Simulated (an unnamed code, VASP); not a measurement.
**Cross-check of C (Graphite 3R) between VASP and the unnamed code**

One calculation is typed for both programs; each brings its own data sets. How far apart do they land? The two relaxations start from unlike cells of this crystal (the structure described is the unnamed code's start), so only their ends are compared.

Program: the unnamed code. Level of theory: plane waves, with VASP 6.6.1 beside it; r2SCAN with rVV10. Results are calculated unless marked as measured.

## 1. Set-up

It takes space group R-3m (No. 166, trigonal). Conventional cell: a = 2.459 Å, b = 2.459 Å, c = 10.789 Å, α = 90.00°, β = 90.00°, γ = 120.00°. Nearest to C lie 3 C at 1.42 Å.

## 2. The unnamed code: relaxation of cell and atoms, r2SCAN with rVV10

The unnamed code runs on its default PAW (the set named soft_2) files.

The relaxed volume is the usual yardstick between codes: in a stiff, nearly cubic crystal its relative difference is about their pressure difference at one cell divided by the bulk modulus.

input.yaml

```yaml
crystal:
  lattice:
    - [1.2294608039, 0.7098295261, 3.5964089689]
    - [-1.2294608039, 0.7098295261, 3.5964089689]
    - [0.0, -1.4196590521, 3.5964089689]
  atoms:
    - { symbol: C, position: [0.833365926, 0.833365926, 0.833365926] }
    - { symbol: C, position: [0.166634074, 0.166634074, 0.166634074] }
kpoints:
  mp_grid: { grid: [16, 16, 16] }
hamiltonian:
  xc: r2scan
  dispersion: rvv10
scf:
  occupations: { method: fixed }
output:
  forces: true
  stress: true
  eigenvalues: true
relax:
  adjacent_minimum: "off"
  f_tol: 0.001
  max_steps: 60
  cell: { stress_tol: 0.01 }
```

The run is started by

```console
dft run input.yaml --threads 4 --pin off --max-ram 7168MiB --backend cpu --events-out ev --progress --plain --runs-dir out
```

Numbers of over 12 decimals in the logs are rounded to 6 here.

What it wrote:

```text
basis.fft_grid_basis auto: the FFT boxes are laid along the combinations [[1, 0, -1], [0, 1, -1], [0, 0, 1]] of the cell's own vectors, 2.459, 2.459 and 3.866 Å long. The dense box has 24×24×32 points. Along the cell's own vectors, as sized, it would have 32×32×32, 1.78 times as many. Of the 12 symmetry operations that the crystal satisfies within crystal.symmetry.tolerance (time reversal apart; of a slab, those that [...]
Engine: dft, aarch64-unknown-linux-gnu
Pseudopotentials: kind: paw
Pseudopotential: C, paw, valence charge 4, recommended cutoff 500 eV (meta_gga), C.paw
Functional definition: r2SCAN+rVV10
  parameter k0 = 0.174
  parameter k1 = 0.065
  parameter a1 = 4.9479
  exchange = r2scan_x(k0 = k0, k1 = k1, a1 = a1)
  correlation = r2scan_c + rvv10(11.95, 0.0093)
Crystal: 2 atoms, lattice volume = 18.832 Å³
Basis set: ecut = 500 eV, 487 PW (Γ), FFT grids on a1−a3, a2−a3, a3, exchange–correlation on 96×96×128 points (64 copies of the dense FFT grid, shifted against one another)
Bands: 8, of which v1, the nominal top of the filled ones, is band 4 counted from 1 (3 counted from 0)
Symmetry: 12 space group operations
Space group: R-3m (ITA 166), of the structure as read, at distance tolerance 2.7e-5 Å
k-points: 417 of 4096
Non-local potential: C, projectors of the file, l = 0: 2, l = 1: 2, l = 2: 1
PAW form: soft (Blöchl's): semilocal exchange-correlation on the pseudo side does not see the compensation charge
rVV10 density: all electrons in the spheres
PAW frozen core: C, regenerated for the run's functional (the file was generated under x = pbe(κ = 0.804, μ = 0.219515), c = pbe(β = 0.066725))
PAW one-centre angular grid: C, 302 points (default); XC on 239 of its mesh's 2573 points in the sphere
Initial density: superposition of atomic densities (neutral atoms: chi_scale 0, normalization atom), corrected by the library's trained network
Initial wavefunctions: pseudopotential atomic-orbital guess
Functional: x = r2scan, c = r2scan + rvv10(b = 11.95, C = 0.0093); τ floored in thin density (d = 2e-4 eV/Å³)
SCF iter   1: F=—  HF=-502.947992 eV  |F-HF|=—  |Δ(HF+E_count)|=         —  Δρ=7.76e-3  dr2=3.45e-3  dr2_τ=4.05e-1  ethr=1.77e-3  ⟨swp⟩=5.0  Hψ=20389  notcnv=0  defer=510
preconditioner: auto → none  [insulator: Δε(μ)=0.759 eV  Ē_g=19.203 eV  n_scr=2 (ndim 8)  ℏωp=24.2 eV  f_vac=0.059  ε∞_Penn≈2.6]
SCF iter   2: F=—  HF=-502.985628 eV  |F-HF|=—  |Δ(HF+E_count)|=   3.76e-2  Δρ=4.80e-3  dr2=1.29e-3  dr2_τ=6.87e-5  ethr=4.32e-5  ⟨swp⟩=2.1  Hψ=9230  notcnv=0  defer=822
SCF iter   3: F=—  HF=-502.985675 eV  |F-HF|=—  |Δ(HF+E_count)|=   4.62e-5  Δρ=1.62e-3  dr2=2.01e-4  dr2_τ=1.45e-5  ethr=1.62e-5  ⟨swp⟩=3.0  Hψ=5787  notcnv=0  defer=827
SCF iter   4: F=—  HF=-502.985655 eV  |F-HF|=—  |Δ(HF+E_count)|=   1.95e-5  Δρ=2.18e-4  dr2=2.97e-6  dr2_τ=4.59e-7  ethr=2.52e-6  ⟨swp⟩=3.0  Hψ=5679  notcnv=0  defer=818
SCF iter   5: F=—  HF=-502.985656 eV  |F-HF|=—  |Δ(HF+E_count)|=   8.08e-7  Δρ=7.79e-5  dr2=4.35e-7  dr2_τ=2.24e-8  ethr=3.71e-8  ⟨swp⟩=1.0  Hψ=3358  notcnv=0
SCF iter   6: F=-502.985656 eV  HF=-502.985656 eV  |F-HF|=4.38e-11  |Δ(HF+E_count)|=   1.92e-8  Δρ=1.23e-5  dr2=1.10e-8  dr2_τ=5.76e-10  ethr=1.25e-9  ⟨swp⟩=6.0  Hψ=17688  notcnv=0
SCF 1 converged in 6 iterations: F = -502.985656 eV  dr2 = 1.10e-8
  greatest PAW one-centre occupation: 0.686 electrons in one spin orbital (limit 2), on the C atom at site 1 (counted from 0), in its partial waves of l = 0
relax step   1: F+E_penalty+E_count = -502.98565588 eV  Δ(F+E_penalty+E_count) = +0.000e0 eV  max|allowed force component| = 1.235e-2 eV/Å  Δτ_max = 0.0000 Å  P = -1.644 GPa  Ω = 18.832 Å³  (6 SCF iters, dr2 threshold 1.00e-7 eV, accepted)
[...]
relax step   7: F+E_penalty+E_count = -502.99507008 eV  Δ(F+E_penalty+E_count) = -6.025e-7 eV  max|allowed force component| = 1.101e-5 eV/Å  Δτ_max = 0.0000 Å  P = -0.000 GPa  Ω = 17.483 Å³  energy of the carried Pulay correction = +4.767e-4 eV  (3 SCF iters, dr2 threshold 9.91e-10 eV, accepted)
[...]
relax step   8: F+E_penalty+E_count = -502.99466321 eV  Δ(F+E_penalty+E_count) = +4.069e-4 eV  max|allowed force component| = 7.411e-7 eV/Å  Δτ_max = 0.0000 Å  P = +0.024 GPa  Ω = 17.483 Å³  stress off target by 3.17e-2 GPa  SCF on the basis re-selected at this cell (its energy is not comparable with the rows above)  (5 SCF iters)
[...]
relax step   9: F+E_penalty+E_count = -502.99466216 eV  Δ(F+E_penalty+E_count) = +1.049e-6 eV  max|allowed force component| = 9.790e-5 eV/Å  Δτ_max = 0.0000 Å  P = -0.001 GPa  Ω = 17.487 Å³  energy of the carried Pulay correction = -1.230e-6 eV  (3 SCF iters, dr2 threshold 2.51e-9 eV, accepted)
[...]
relax step  10: F+E_penalty+E_count = -502.99466367 eV  Δ(F+E_penalty+E_count) = -1.507e-6 eV  max|allowed force component| = 9.903e-5 eV/Å  Δτ_max = 0.0000 Å  P = -0.001 GPa  Ω = 17.487 Å³  stress off target by 9.63e-4 GPa  SCF on the basis re-selected at this cell (its energy is not comparable with the rows above)  (5 SCF iters)
basis re-selected at this cell: Δ(F+E_penalty+E_count) = -1.507e-6 eV, ΔP = -0.000 GPa vs the last step (what re-selecting the basis moved, of the pressure what is left beyond the Pulay correction that the steps carried, after the strain that the cell walked since its last selection, with what the two solves' SCF thresholds leave and, on support functions, any second-order correction that the steps lacked; it is no m [...]
SCF converged after 5 iterations
Free energy (F): -502.994664 eV
Harris-Foulkes:  -502.994664 eV  (|F-HF|=1.14e-13)
Internal energy: -502.994664 eV  (E = F + TS)
E sigma→0 (E₀):  -502.994664 eV
Fermi energy:    6.875619 eV
--- Per-component energies (eV) ---
  E_band       = -21.738785
  E_kinetic    = 181.717541
  E_local      = -303.875184  (includes V_loc(G=0)·N_el)
  E_nonlocal   = 53.885261
  E_hartree    = 91.714181
  E_xc         = -94.121171
  E_vxc        = -130.684857  (∫ρ·V_xc dr)
  E_paw        = -201.752152  (= ΣΔE_a)
  E_vpaw       = -13.500869  (= ΣTr[D̂ρ^β])
  E_aug_tail   = 0.000008  (compensation charges beyond the density's cutoff)
  E_vtau       = 7.290951  (kinetic-family band-sum trace: ∫τ·v_τ [+ j·A + Jᵃ·Aᵃ] dr)
  E_ewald      = -230.513599
  E_core_change = -0.049547  (= ΣΔE_core)
  E_smearing   = -0.000000  (= −TS)
  E_closure    = -0.000000  (closes the sum)
  Σ components = -502.994664   (vs F -502.994664, Δ=0.00e0)
--- Forces (eV/Å), atoms counted from 1 ---
  atom   1  C     -0.00000000     0.00000000     0.00009903
  atom   2  C      0.00000000    -0.00000000    -0.00009903
  max |Σ_I F_I| component: 0.00e0 eV/Å
--- Stress (GPa, compression-positive) ---
       -0.000963       0.000000      -0.000000
        0.000000      -0.000963       0.000000
       -0.000000       0.000000       0.000150
  P = ⅓ Tr σ = -0.0006 GPa (-0.006 kbar)
--- Band table (eV; the first three rows and the last of 417) ---
  k-point 0: bands = ["-13.9503", "0.0166", "3.8368", "3.8368", "11.3506", "15.8551", "15.8551", "19.4580"]
  k-point 1: bands = ["-13.8501", "0.1189", "3.4327", "3.6279", "11.4905", "15.9163", "16.2784", "19.0850"]
  k-point 2: bands = ["-13.5502", "0.4246", "2.3466", "3.0889", "11.9097", "15.9756", "17.4545", "18.0586"]
  k-point 416: bands = ["-13.6464", "-2.0448", "3.8173", "3.8173", "15.7992", "15.7992", "18.0885", "19.6970"]
--- Relaxed structure (8 steps of the walk, 8 accepted, 2 SCFs on fresh bases) ---
  F+E_penalty+E_count = -502.99466367 eV   max|allowed force component| = 9.903e-5 eV/Å   (the final SCF, on the basis selected at the relaxed cell)
  cell:  # Å, volume = 17.4872 Å³
    - [1.227642, 0.708779, 3.349556]
    - [-1.227642, 0.708779, 3.349556]
    - [0, -1.417559, 3.349556]
  atoms:
    - { symbol: C, position: [0.833349, 0.833349, 0.833349] }
    - { symbol: C, position: [0.166651, 0.166651, 0.166651] }
```

Run time: 32 s. Hardware: 4 threads of Arm Neoverse V1, shared host.

(Part 1 of 2 ends here.)

[Lines on the potential files, build, host, timing and source positions are cut from VASP's logs without a mark.]

[Logs are printed without paths, hosts, clocks, repeated set-up lines and the standing remarks that a program may print on its own settings, such as how far it seeks lower states.]

[Hosts, paths, dates, database ids (printed as entryN), source tags and the programs' standing remarks are cut or masked in the printed files.]

[VASP runs that did not converge can be left out without a line of their own.]
